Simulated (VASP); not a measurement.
The system is YN.

```
Y N
1.0
     0.00000   -2.64799   -2.64799
     0.00000    2.64799   -2.64799
     5.29599    0.00000    0.00000
Y N
2 2
Direct
  0.54355 0.46910 0.51117
  0.95645 0.03090 0.98883
  0.07588 0.46148 0.24491
  0.42412 0.03852 0.75509
```

The cell comes from a database or a generator and needn't be the stable form of this composition.

The cell isn't the ideal one: a zone-boundary wave of random shape, sigma 0.15 Å.

* Program: VASP 6.6.1
* Task: relaxation of cell and atoms
* Functional: PBE
* Potentials or basis: VASP PAW PBE potentials, release 64 (Y_sv, N)
* Cutoff: 600 eV
* k mesh: 7 × 7 × 5
* Occupations: gaussian, width 0.05 eV
* Spin: no spin polarisation

At the start: pressure 0.7 GPa; volume 18.57 Å³/atom.

Problem. How do energy, volume and symmetry change on relaxing?

Solution. Over 25 steps the energy falls by 226.5 meV/atom and the volume is 18.35 Å³/atom (-1.2 %); space group F-43m (No. 216, to 0.05 Å).

Step by step:
```tsv
step	energy change (eV)	largest force (eV/Å)	pressure (GPa)	volume (Å³)
1	0.0000	2.4440	0.70	74.27
2	-0.5227	1.2775	-2.63	75.08
3	-0.5191	1.4120	-3.18	75.33
4	-0.7410	0.7430	2.31	71.40
5	-0.7414	0.7399	2.11	71.52
6	-0.8048	0.5359	-0.45	73.30
7	-0.8074	0.6291	-1.00	73.74
8	-0.8629	0.4529	-0.45	73.53
9	-0.8833	0.4430	0.10	73.32
10	-0.9003	0.1739	-0.02	73.40
11	-0.9004	0.1644	-0.02	73.39
12	-0.9038	0.0495	0.01	73.38
13	-0.9039	0.0637	0.02	73.38
14	-0.9049	0.0428	-0.02	73.41
15	-0.9049	0.0733	-0.04	73.43
16	-0.9056	0.0338	0.02	73.39
17	-0.9057	0.0260	0.05	73.37
18	-0.9057	0.0264	0.05	73.38
19	-0.9057	0.0198	-0.09	73.46
20	-0.9058	0.0108	-0.05	73.43
21	-0.9058	0.0110	-0.05	73.42
22	-0.9058	0.0112	-0.02	73.42
23	-0.9058	0.0103	0.00	73.42
24	-0.9058	0.0069	-0.02	73.41
25	-0.9058	0.0042	0.01	73.40
```

Final structure:
```
CELL_PARAMETERS angstrom
-0.00106 -2.63897 -2.63856
-0.00016 2.63582 -2.63930
5.27326 0.00063 -0.00217
ATOMIC_POSITIONS crystal
Y 0.49988 0.50003 0.50000
Y 0.00016 0.00002 0.99996
N 0.99976 0.50001 0.25004
N 0.50020 0.99995 0.75000
```

The PBE cell relaxation behind this (4 atoms in its input) needed 27 min of wall time on one MPI rank of Intel Xeon 6975P-C (Granite Rapids). The command was `mpirun -np 1 vasp_std > vasp.out`. The host was shared with other jobs, which can slow a run.
